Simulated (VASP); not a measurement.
# BiBrO (P4/nmm) in VASP: further runs

Runs on BiBrO. Level: PBEsol+D3(BJ). Tasks: single point, relaxation of cell and atoms.

All numbers are computed with VASP 6.6.1; they aren't measurements. Logs are shortened: lines on timing, memory, paths and dates and some standing lists are left out, and cuts for length are marked.

### Step 1. The cell of the first run

The structure is tetragonal, space group P4/nmm (No. 129). The conventional cell has a = 3.897 Å, b = 3.897 Å, c = 7.687 Å, α = 90.00°, β = 90.00°, γ = 90.00°. Within 3.2 Å of Bi (site symmetry 4mm) lie 4 O at 2.31 Å and 4 Br at 3.13 Å. Br (site symmetry 4mm) has 6 Bi at 3.13 to 3.97 Å and 4 O at 3.35 Å and 8 Br at 3.55 to 3.90 Å within 4.1 Å. Within 3.1 Å of O (site symmetry -4m2) lie 4 Bi at 2.31 Å and 4 O at 2.76 Å.

### Step 2. Single point, PBEsol+D3(BJ)

INCAR reads:

```
SYSTEM = BiBrO
  PREC = Accurate
  ENCUT = 520
  EDIFF = 1E-7
  ISMEAR = 0
  SIGMA = 0.02
  LREAL = .False.
  LASPH = .True.
  NELM = 100
  ALGO = Normal
  ISIF = 2
  LWAVE = .False.
  LCHARG = .True.
  GGA = PS
  IVDW = 12
  LELF = .True.
  LVHAR = .True.
  NBANDS = 37
```

KPOINTS reads:

```
Automatic mesh
0
Gamma
  8 8 4
  0 0 0
```

POSCAR reads:

```
BiBrO
1.0
    3.8971851054      0.0000000000      0.0000000000
    0.0000000000      3.8971851054      0.0000000000
    0.0000000000      0.0000000000      7.6865863840
Bi Br O
2 2 2
Direct
    0.0000000000      0.5000000000      0.1624193667
    0.5000000000      0.0000000000      0.8375806333
    0.0000000000      0.5000000000      0.6453367203
    0.5000000000      0.0000000000      0.3546632797
    0.0000000000      0.0000000000      0.0000000000
    0.5000000000      0.5000000000      0.0000000000
```

Potentials or basis: VASP PAW PBE potentials, release 64 (Bi_d, Br, O).

On the command line:

```
$ cat potpaw_PBE.64/Bi_d/POTCAR potpaw_PBE.64/Br/POTCAR potpaw_PBE.64/O/POTCAR > POTCAR
$ mpirun -np 1 vasp_std > vasp.out
```

OUTCAR:

```text
SYSTEM = BiBrO
   PREC = Accurate
   ENCUT = 520
   EDIFF = 1E-7
   ISMEAR = 0
   LREAL = .False.
   LASPH = .True.
   NELM = 100
   ISIF = 2
   GGA = PS
   IVDW = 12
 IVDW          = 12

 ion  position               nearest neighbor table
   1  0.000  0.500  0.162-   5 2.31   6 2.31   5 2.31   6 2.31   4 3.13   4 3.13   4 3.13   4 3.13
                             2 3.72   2 3.72   2 3.72   2 3.72
   2  0.500  0.000  0.838-   5 2.31   6 2.31   6 2.31   5 2.31   3 3.13   3 3.13   3 3.13   3 3.13
                             1 3.72   1 3.72   1 3.72   1 3.72
   3  0.000  0.500  0.645-   2 3.13   2 3.13   2 3.13   2 3.13
   4  0.500  0.000  0.355-   1 3.13   1 3.13   1 3.13   1 3.13
   5  0.000  0.000  0.000-   1 2.31   2 2.31   1 2.31   2 2.31
   6  0.500  0.500  0.000-   1 2.31   2 2.31   2 2.31   1 2.31

  LATTYP: Found a simple tetragonal cell.
 ALAT       =     3.8971851054
 C/A-ratio  =     1.9723431595

  Lattice vectors:

 A1 = (   3.8971851054,   0.0000000000,   0.0000000000)
 A2 = (   0.0000000000,   3.8971851054,   0.0000000000)
 A3 = (   0.0000000000,   0.0000000000,   7.6865863840)

Analysis of symmetry for initial positions (statically):
=====================================================================
 Subroutine PRICEL returns:
 Original cell was already a primitive cell.

 Routine SETGRP: Setting up the symmetry group for a
 simple tetragonal supercell.

 Subroutine GETGRP returns: Found 16 space group operations
 (whereof  8 operations were pure point group operations)
 out of a pool of 16 trial point group operations.

The static configuration has the point symmetry D_2d.
 The point group associated with its full space group is D_4h.

Analysis of symmetry for dynamics (positions and initial velocities):
=====================================================================
 Subroutine PRICEL returns:
 Original cell was already a primitive cell.

 Routine SETGRP: Setting up the symmetry group for a
 simple tetragonal supercell.

 Subroutine GETGRP returns: Found 16 space group operations
 (whereof  8 operations were pure point group operations)
 out of a pool of 16 trial point group operations.

The dynamic configuration has the point symmetry D_2d.
 The point group associated with its full space group is D_4h.

 Subroutine INISYM returns: Found 16 space group operations
 (whereof  8 operations are pure point group operations),
 and found     1 'primitive' translations

----------------------------------------------------------------------------------------

                                     Primitive cell

  volume of cell :     116.7443

  direct lattice vectors                    reciprocal lattice vectors
     3.897185105  0.000000000  0.000000000     0.256595459  0.000000000  0.000000000
     0.000000000  3.897185105  0.000000000     0.000000000  0.256595459  0.000000000
     0.000000000  0.000000000  7.686586384     0.000000000  0.000000000  0.130096762

  length of vectors
     3.897185105  3.897185105  7.686586384     0.256595459  0.256595459  0.130096762

  position of ions in fractional coordinates (direct lattice)
     0.000000000  0.500000000  0.162419367
     0.500000000  0.000000000  0.837580633
     0.000000000  0.500000000  0.645336720
     0.500000000  0.000000000  0.354663280
     0.000000000  0.000000000  0.000000000
     0.500000000  0.500000000  0.000000000

  ion indices of the primitive-cell ions
   primitive index   ion index
                 1           1
                 2           2
                 3           3
                 4           4
                 5           5
                 6           6

----------------------------------------------------------------------------------------

 KPOINTS: Automatic mesh

Automatic generation of k-mesh.
 Grid dimensions read from file:
 generate k-points for:    8    8    4

 Generating k-lattice:

  Cartesian coordinates                     Fractional coordinates (reciprocal lattice)
     0.032074432  0.000000000  0.000000000     0.125000000  0.000000000  0.000000000
     0.000000000  0.032074432  0.000000000     0.000000000  0.125000000  0.000000000
     0.000000000  0.000000000  0.032524191     0.000000000  0.000000000  0.250000000

  Length of vectors
     0.032074432  0.032074432  0.032524191

  Shift w.r.t. Gamma in fractional coordinates (k-lattice)
     0.000000000  0.000000000  0.000000000

 Subroutine IBZKPT returns following result:
 ===========================================

 Found     45 irreducible k-points:

 Following reciprocal coordinates:
            Coordinates               Weight
  0.000000  0.000000  0.000000      1.000000
  0.125000  0.000000  0.000000      4.000000
  0.250000  0.000000  0.000000      4.000000
  0.375000  0.000000  0.000000      4.000000
  0.500000  0.000000  0.000000      2.000000
  0.125000  0.125000  0.000000      4.000000
[... 16 lines left out ...]
  0.375000  0.125000  0.250000     16.000000
  0.500000  0.125000  0.250000      8.000000
 [... further k-points ...]
   k-points           NKPTS =     45   k-points in BZ     NKDIM =     45   number of bands    NBANDS=     37
   number of dos      NEDOS =    301   number of ions     NIONS =      6
   total plane-waves  NPLWV =  54000
   dimension x,y,z NGX =    30 NGY =   30 NGZ =   60
   dimension x,y,z NGXF=    60 NGYF=   60 NGZF=  120
   ions per type =               2   2   2
   NGX,Y,Z   is equivalent  to a cutoff of  12.80, 12.80, 12.98 a.u.
   NGXF,Y,Z  is equivalent  to a cutoff of  25.59, 25.59, 25.95 a.u.
 SYSTEM =  BiBrO
   PREC   = accura    normal or accurate (medium, high low for compatibility)
   ISTART =      0    job   : 0-new  1-cont  2-samecut
   ICHARG =      2    charge: 1-file 2-atom 10-const
   ISPIN  =      1    spin polarized calculation?
   LNONCOLLINEAR =      F non collinear calculations
   LSORBIT =      F    spin-orbit coupling
   LASPH  =      T    aspherical Exc in radial PAW
   ENCUT  =  520.0 eV  38.22 Ry    6.18 a.u.   7.25  7.25 14.29*2*pi/ulx,y,z
   NELM   =    100;   NELMIN=  2; NELMDL= -5     # of ELM steps
   EDIFF  = 0.1E-06   stopping-criterion for ELM
   LREAL  =      F    real-space projection
   EDIFFG = 0.1E-05   stopping-criterion for IOM
   NSW    =      0    number of steps for IOM
   IBRION =     -1    ionic relax: 0-MD 1-quasi-New 2-CG
   NFREE  =      0    steps in history (QN), initial steepest desc. (CG)
   ISIF   =      2    stress and relaxation
   ISYM   =      2    0-nonsym 1-usesym 2-fastsym
   POTIM  = 0.5000    time-step for ionic-motion
   TEBEG  =    0.0;   TEEND  =   0.0 temperature during run
   PSTRESS=    0.0 pullay stress
   NELECT =      56.0000    total number of electrons
   NUPDOWN=      -1.0000    fix difference up-down
   EMIN   =  10.00;   EMAX   =-10.00  energy-range for DOS
   EFERMI =   0.00;   METHOD = LEGACY
   ISMEAR =     0;   SIGMA  =   0.02  broadening in eV -4-tet -1-fermi 0-gaus
   EFERMI_NEDOS =   21; number of points for ismear=-14 and -15
   IALGO  =     38    algorithm
   IMIX   =      4    mixing-type and parameters
     AMIX     =   0.40;   BMIX     =  1.00
     AMIX_MAG =   1.60;   BMIX_MAG =  1.00
  volume/ion in A,a.u.               =      19.46       131.30
  Fermi-wavevector in a.u.,A,eV,Ry     =   1.281521  2.421723 22.344786  1.642295
  Thomas-Fermi vector in A             =   2.413886
   LORBIT       =      0    0 simple, 1 ext, 2 COOP (PROOUT), +10 PAW based schemes
   GGA     = PS    functional components
   LHFCALC =     F    Hartree Fock is set to
   AEXX    =    0.0000 exact exchange contribution
   IVDW    =    12    specifies the selected vdW correction
   LEPSILON=     F    determine dielectric tensor
   LRPA    =     F    only Hartree local field effects (RPA)
 non-spin polarized calculation
 Gauss-broadening in eV      SIGMA  =   0.02
  energy-cutoff  :      520.00
  volume of cell :      116.74
 maximum number of plane-waves:      3158
 NGX is ok and might be reduce to    30
   NGX = 15   NGY = 15   NGZ = 29

 number of electron      56.0000003 magnetization

 Free energy of the ion-electron system (eV)
  ---------------------------------------------------
  ext. energy  EPLUGINS =         0.00000000
  ---------------------------------------------------
  free energy    TOTEN  =       -29.73435685 eV

  energy without entropy =      -29.73435685  energy(sigma->0) =      -29.73435685

 E-fermi :   5.0155     XC(G=0): -10.5945

 val. band max:        4.8880647743   @ k =   0.3750   0.0000   0.5000
 cond. band min:       6.9440836915   @ k =   0.0000   0.0000   0.5000
 fundamental gap:      2.0560189172
 Fermi energy:         5.0155264463

 k-point     1 :       0.0000    0.0000    0.0000
  band No.  band energies     occupation
      1     -17.2707      2.00000
      2     -17.0665      2.00000
      3     -17.0665      2.00000
      4     -17.0568      2.00000
      5     -17.0526      2.00000
      6     -17.0214      2.00000
[... 29 lines left out ...]
     36      13.0014      0.00000
     37      13.0518      0.00000

 k-point     2 :       0.1250    0.0000    0.0000
  band No.  band energies     occupation
      1     -17.2655      2.00000
      2     -17.0660      2.00000
      3     -17.0650      2.00000
      4     -17.0499      2.00000
      5     -17.0497      2.00000
      6     -17.0212      2.00000
[... 29 lines left out ...]
     36      13.1252      0.00000
     37      13.3894      0.00000

 k-point     3 :       0.2500    0.0000    0.0000
  band No.  band energies     occupation
      1     -17.2530      2.00000
      2     -17.0841      2.00000
      3     -17.0623      2.00000
      4     -17.0611      2.00000
      5     -17.0321      2.00000
      6     -17.0312      2.00000
[... 29 lines left out ...]
     36      13.2910      0.00000
     37      14.0521      0.00000
[... 761 lines left out ...]
 k-point    23 :       0.3750    0.1250    0.2500
  band No.  band energies     occupation
      1     -17.2376      2.00000
      2     -17.1621      2.00000
      3     -17.0508      2.00000
      4     -17.0488      2.00000
      5     -17.0348      2.00000
      6     -17.0299      2.00000
[... 29 lines left out ...]
     36      14.0611      0.00000
     37      14.3924      0.00000

 k-point    24 :       0.5000    0.1250    0.2500
  band No.  band energies     occupation
      1     -17.2095      2.00000
      2     -17.2095      2.00000
      3     -17.0422      2.00000
      4     -17.0422      2.00000
      5     -17.0409      2.00000
      6     -17.0409      2.00000
[... 29 lines left out ...]
     36      14.0452      0.00000
     37      14.1408      0.00000

 [... further k-points ...]

------------------------ aborting loop because EDIFF is reached ----------------------------------------

 Edisp (eV)   -1.75396

 E8    (eV) :    -1.1507

  FORCE on cell =-STRESS in cart. coord.  units (eV):
  Direction    XX          YY          ZZ          XY          YZ          ZX
  --------------------------------------------------------------------------------------
  -------------------------------------------------------------------------------------
  Total       0.08007     0.08007     0.05996     0.00000    -0.00000     0.00000
  in kB       1.09890     1.09890     0.82290     0.00000    -0.00000     0.00000
  external pressure =        1.01 kB  Pullay stress =        0.00 kB

 VOLUME and BASIS-vectors are now :
 -----------------------------------------------------------------------------
  energy-cutoff  :      520.00
  volume of cell :      116.74
      direct lattice vectors                 reciprocal lattice vectors
     3.897185105  0.000000000  0.000000000     0.256595459  0.000000000  0.000000000
     0.000000000  3.897185105  0.000000000     0.000000000  0.256595459  0.000000000
     0.000000000  0.000000000  7.686586384     0.000000000  0.000000000  0.130096762

 POSITION                                       TOTAL-FORCE (eV/Angst)
 -----------------------------------------------------------------------------------
      0.00000      1.94859      1.24845         0.000000      0.000000      0.050122
      1.94859      0.00000      6.43814        -0.000000      0.000000     -0.050122
      0.00000      1.94859      4.96044         0.000000     -0.000000     -0.003952
      1.94859      0.00000      2.72615         0.000000      0.000000      0.003952
      0.00000      0.00000      0.00000         0.000000     -0.000000     -0.000000
      1.94859      1.94859      0.00000        -0.000000      0.000000     -0.000000
 -----------------------------------------------------------------------------------
    total drift:                                0.000000      0.000000     -0.000000

  FREE ENERGIE OF THE ION-ELECTRON SYSTEM (eV)
  ---------------------------------------------------
  free  energy   TOTEN  =       -31.4883207293 eV

  energy  without entropy=      -31.4883207293  energy(sigma->0) =      -31.48832073
```

It took 1.9 min on 1 thread of AMD EPYC 9R45 (Zen 5), shared host; peak memory 0.3 GiB.

Results:

| Item | Value |
| --- | --- |
| Free energy | -31.4883 eV |
| Pressure | 0.1 GPa |
| Largest force | 0.050 eV/Å |
| Band gap on the k mesh | 2.06 eV (least direct gap 2.31 eV) |
| Dispersion energy per atom | -0.292 eV |

Forces in eV/Å, atoms in the order of the input:
```
Bi   0.000  0.000  0.050
Bi   0.000  0.000 -0.050
Br   0.000  0.000 -0.004
Br   0.000  0.000  0.004
O    0.000  0.000  0.000
O    0.000  0.000  0.000
```

Levels at points of the mesh, in eV from the valence-band top:
```
           k point  band 25  band 26  band 27  band 28  band 29  band 30  band 31  band 32
(0.00, 0.00, 0.00)    -1.27    -0.96    -0.96    -0.84     2.46     3.45     5.00     5.00
(0.50, 0.00, 0.00)    -0.83    -0.83    -0.16    -0.16     4.29     4.29     4.72     4.72
(0.50, 0.50, 0.00)    -1.01    -1.01    -0.87    -0.87     3.35     3.35     5.14     5.14
(0.00, 0.00, 0.50)    -0.86    -0.60    -0.60    -0.25     2.06     2.49     4.81     4.81
(0.50, 0.00, 0.50)    -0.85    -0.85    -0.10    -0.10     4.06     4.06     4.81     4.81
(0.50, 0.50, 0.50)    -1.48    -1.48    -1.01    -1.01     4.24     4.24     5.44     5.44
```

Caveat: the PAW data sets were made with another functional, which shifts forces and pressure a little; spin-orbit coupling is left out, which moves the levels of the heavy elements.

### Step 3. Relaxation of cell and atoms, PBEsol+D3(BJ)

This run uses another cell than the first one, of 20.64 Å³/atom.

INCAR reads:

```
  PREC = Accurate
  ENCUT = 600
  EDIFF = 1E-6
  ISMEAR = 0
  SIGMA = 0.02
  LREAL = False
  LASPH = True
  NELM = 100
  ALGO = Normal
  ISIF = 3
  LWAVE = False
  LCHARG = False
  GGA = PS
  IVDW = 12
  IBRION = 2
  NSW = 100
  EDIFFG = -0.002
```

KPOINTS reads:

```
regular mesh
0
Gamma
  8 8 4
```

POSCAR reads:

```
BiBrO
1.0
    3.9160000000      0.0000000000      0.0000000000
    0.0000000000      3.9160000000      0.0000000000
    0.0000000000      0.0000000000      8.0770000000
Bi Br O
2 2 2
Direct
    0.0000000000      0.5000000000      0.1540000000
    0.5000000000      0.0000000000      0.8460000000
    0.0000000000      0.5000000000      0.6530000000
    0.5000000000      0.0000000000      0.3470000000
    0.0000000000      0.0000000000      0.0000000000
    0.5000000000      0.5000000000      0.0000000000
```

Potentials or basis: VASP PAW PBE potentials, release 64 (Bi_d, Br, O).

On the command line:

```
$ cat potpaw_PBE.64/Bi_d/POTCAR potpaw_PBE.64/Br/POTCAR potpaw_PBE.64/O/POTCAR > POTCAR
$ mpirun -np 1 vasp_std > vasp.out
```

It took 44 min on 1 thread of AMD EPYC 9R45 (Zen 5), shared host; peak memory 0.38 GiB.

The run converged. Its results:

| Property | Result |
| --- | --- |
| Free energy | -31.4989 eV |
| Relaxed volume | 19.43 Å³/atom |
| Relaxed cell | a = 3.899 Å, b = 3.899 Å, c = 7.668 Å, α = 90.00°, β = 90.00°, γ = 90.00° |
| Space group after relaxing (to 0.1 Å) | P4/nmm (No. 129) |
| Energy gained by relaxing | 9.3 meV/atom |
| Ionic steps | 62 |
| Pressure after relaxing | 0.0 GPa |
| Band gap on the k mesh | 2.06 eV (least direct gap 2.31 eV) |
| Dispersion energy per atom | -0.293 eV |

Step by step:
| step | energy change (eV) | largest force (eV/Å) | pressure (GPa) | volume (Å³) |
| --- | --- | --- | --- | --- |
| 1 | 0.0000 | 0.2112 | -2.14 | 123.86 |
| 3 | -0.0255 | 0.4000 | 0.24 | 120.46 |
| 5 | -0.0356 | 0.1018 | -0.09 | 119.78 |
| 7 | -0.0473 | 0.1274 | -0.10 | 118.45 |
| 9 | -0.0499 | 0.1420 | 0.01 | 117.45 |
| 11 | -0.0552 | 0.0565 | -0.29 | 116.69 |
| 13 | -0.0556 | 0.0088 | 0.03 | 116.33 |
| 15 | -0.0557 | 0.0099 | -0.01 | 116.44 |
| 17 | -0.0557 | 0.0060 | 0.00 | 116.41 |
| 19 | -0.0557 | 0.0088 | 0.00 | 116.43 |
| 21 | -0.0558 | 0.0048 | 0.03 | 116.42 |
| 23 | -0.0558 | 0.0196 | -0.09 | 116.64 |
| 25 | -0.0558 | 0.0101 | -0.03 | 116.50 |
| 27 | -0.0558 | 0.0106 | -0.02 | 116.49 |
| 29 | -0.0558 | 0.0072 | 0.03 | 116.58 |
| 31 | -0.0558 | 0.0066 | -0.02 | 116.59 |
| 33 | -0.0558 | 0.0071 | -0.03 | 116.58 |
| 35 | -0.0558 | 0.0057 | -0.01 | 116.58 |
| 37 | -0.0558 | 0.0066 | 0.00 | 116.58 |
| 39 | -0.0558 | 0.0071 | 0.00 | 116.58 |
| 41 | -0.0558 | 0.0073 | 0.00 | 116.58 |
| 43 | -0.0558 | 0.0074 | 0.00 | 116.58 |
| 45 | -0.0558 | 0.0074 | 0.00 | 116.58 |
| 47 | -0.0558 | 0.0074 | 0.00 | 116.58 |
| 49 | -0.0558 | 0.0028 | -0.01 | 116.58 |
| 51 | -0.0558 | 0.0054 | -0.01 | 116.57 |
| 53 | -0.0558 | 0.0025 | -0.01 | 116.57 |
| 55 | -0.0558 | 0.0032 | -0.02 | 116.55 |
| 57 | -0.0558 | 0.0029 | 0.02 | 116.54 |
| 59 | -0.0558 | 0.0028 | 0.03 | 116.55 |
| 61 | -0.0558 | 0.0016 | 0.02 | 116.56 |
| 62 | -0.0558 | 0.0007 | 0.00 | 116.58 |

Final structure:
```
Bi Br O
1.0
     3.89897    0.00000    0.00000
     0.00000    3.89897    0.00000
     0.00000    0.00000    7.66845
Bi Br O
2 2 2
Direct
  0.00000 0.50000 0.16302
  0.50000 0.00000 0.83698
  0.00000 0.50000 0.64480
  0.50000 0.00000 0.35520
  0.00000 0.00000 0.00000
  0.50000 0.50000 0.00000
```

Levels at points of the mesh, in eV from the valence-band top:
```
           k point  band 26  band 27  band 28  band 29  band 30  band 31
(0.00, 0.00, 0.00)    -0.96    -0.96    -0.83     2.47     3.47     5.00
(0.50, 0.00, 0.00)    -0.84    -0.16    -0.16     4.28     4.28     4.71
(0.50, 0.50, 0.00)    -1.00    -0.87    -0.87     3.36     3.36     5.14
(0.00, 0.00, 0.50)    -0.60    -0.60    -0.25     2.06     2.49     4.81
(0.50, 0.00, 0.50)    -0.86    -0.10    -0.10     4.05     4.05     4.80
(0.50, 0.50, 0.50)    -1.49    -1.00    -1.00     4.25     4.25     5.44
```

Caveat: the PAW data sets were made with another functional, which shifts forces and pressure a little; spin-orbit coupling is left out, which moves the levels of the heavy elements.
